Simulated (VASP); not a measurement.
TePd, 4 atoms in the cell. It takes space group P6_3/mmc (No. 194, hexagonal). Conventional cell: a = 4.152 Å, b = 4.152 Å, c = 5.672 Å, α = 90.00°, β = 90.00°, γ = 120.00°. Around Te (site symmetry -6m2) lie 6 Pd at 2.79 Å. Pd (site symmetry -3m) is surrounded by 6 Te at 2.79 Å and 2 Pd at 2.84 Å. 

* Program: VASP 6.6.1
* Task: relaxation of cell and atoms
* Functional: PBEsol
* Potentials or basis: VASP PAW PBE potentials, release 64 (Te, Pd)
* Cutoff: 600 eV
* k mesh: 12 × 12 × 7
* Occupations: methfessel-paxton, width 0.1 eV
* Spin: no spin polarisation
* Further INCAR settings: ALGO = Normal; EDIFF = 1e-06; IBRION = 2; EDIFFG = -0.01; NSW = 90; ISIF = 3

Potentials or basis: VASP PAW PBE potentials, release 64 (Te, Pd).

The run is started by

```console
$ cat potpaw_PBE.64/Te/POTCAR potpaw_PBE.64/Pd/POTCAR > POTCAR
$ mpirun -np 1 vasp_std > vasp.out
```

Hardware: 1 thread of Intel(R) Xeon(R) Platinum 8488C (Sapphire Rapids) (shared host).

Estimate the wall time of this run.

Wall time 7.6 min on 1 thread of Intel(R) Xeon(R) Platinum 8488C (Sapphire Rapids) (shared host), peak memory 0.34 GiB. Counts: scf iterations 44, k points 76, ion steps 5.
